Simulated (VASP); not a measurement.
Wanted: the native input for a VASP 6.6.1 run.

| Property | Result |
| --- | --- |
| Task | single point |
| Functional | PBEsol |
| Potentials or basis | VASP PAW PBE potentials, release 64 (Hf_pv, Sc_sv) |
| Cutoff | 520 eV |
| k mesh | 12 × 12 × 8 |
| Occupations | gaussian, width 0.05 eV |
| Spin | no spin polarisation |
| Dipole correction | no |
| Further INCAR settings | ALGO = Fast; EDIFF = 1e-06; NBANDS = 18 |

The structure of HfSc lies in POSCAR:

```
HfSc
1.0
    3.1964452769      0.0000000000      0.0000000000
   -1.5982226385      2.7682028116      0.0000000000
    0.0000000000      0.0000000000      5.0266663913
Hf Sc
1 1
Direct
    0.6666666667      0.3333333333      0.5000000000
    0.3333333333      0.6666666667      0.0000000000
```

The input as run:

INCAR

```
SYSTEM = HfSc
ALGO = Fast ; EDIFF = 1E-6
ENCUT = 520 ; GGA = PS
ISIF = 2 ; ISMEAR = 0
LASPH = .TRUE. ; LCHARG = .FALSE.
LREAL = .FALSE. ; LWAVE = .FALSE.
NBANDS = 18 ; NELM = 100
PREC = Accurate ; SIGMA = 0.05
```

KPOINTS

```
k-points
0
G
  12 12 8
  0 0 0
```

Potentials or basis: VASP PAW PBE potentials, release 64 (Hf_pv, Sc_sv).

The run is started by

```console
$ cat potpaw_PBE.64/Hf_pv/POTCAR potpaw_PBE.64/Sc_sv/POTCAR > POTCAR
$ mpirun -np 1 vasp_std > vasp.out
```

It gave:

```json
{
 "Pressure": "0.0 GPa",
 "Band gap on the k mesh": "zero (an odd number of electrons rules out a gap without spin polarisation)"
}
```

Caveat: the PAW data sets were made with another functional, which shifts forces and pressure a little; spin-orbit coupling is left out, which moves the levels of the heavy elements.

Run time: 60 s on 1 thread of AMD EPYC 9R45 96-Core Processor (Zen 5) (shared host), peak memory 0.19 GiB.
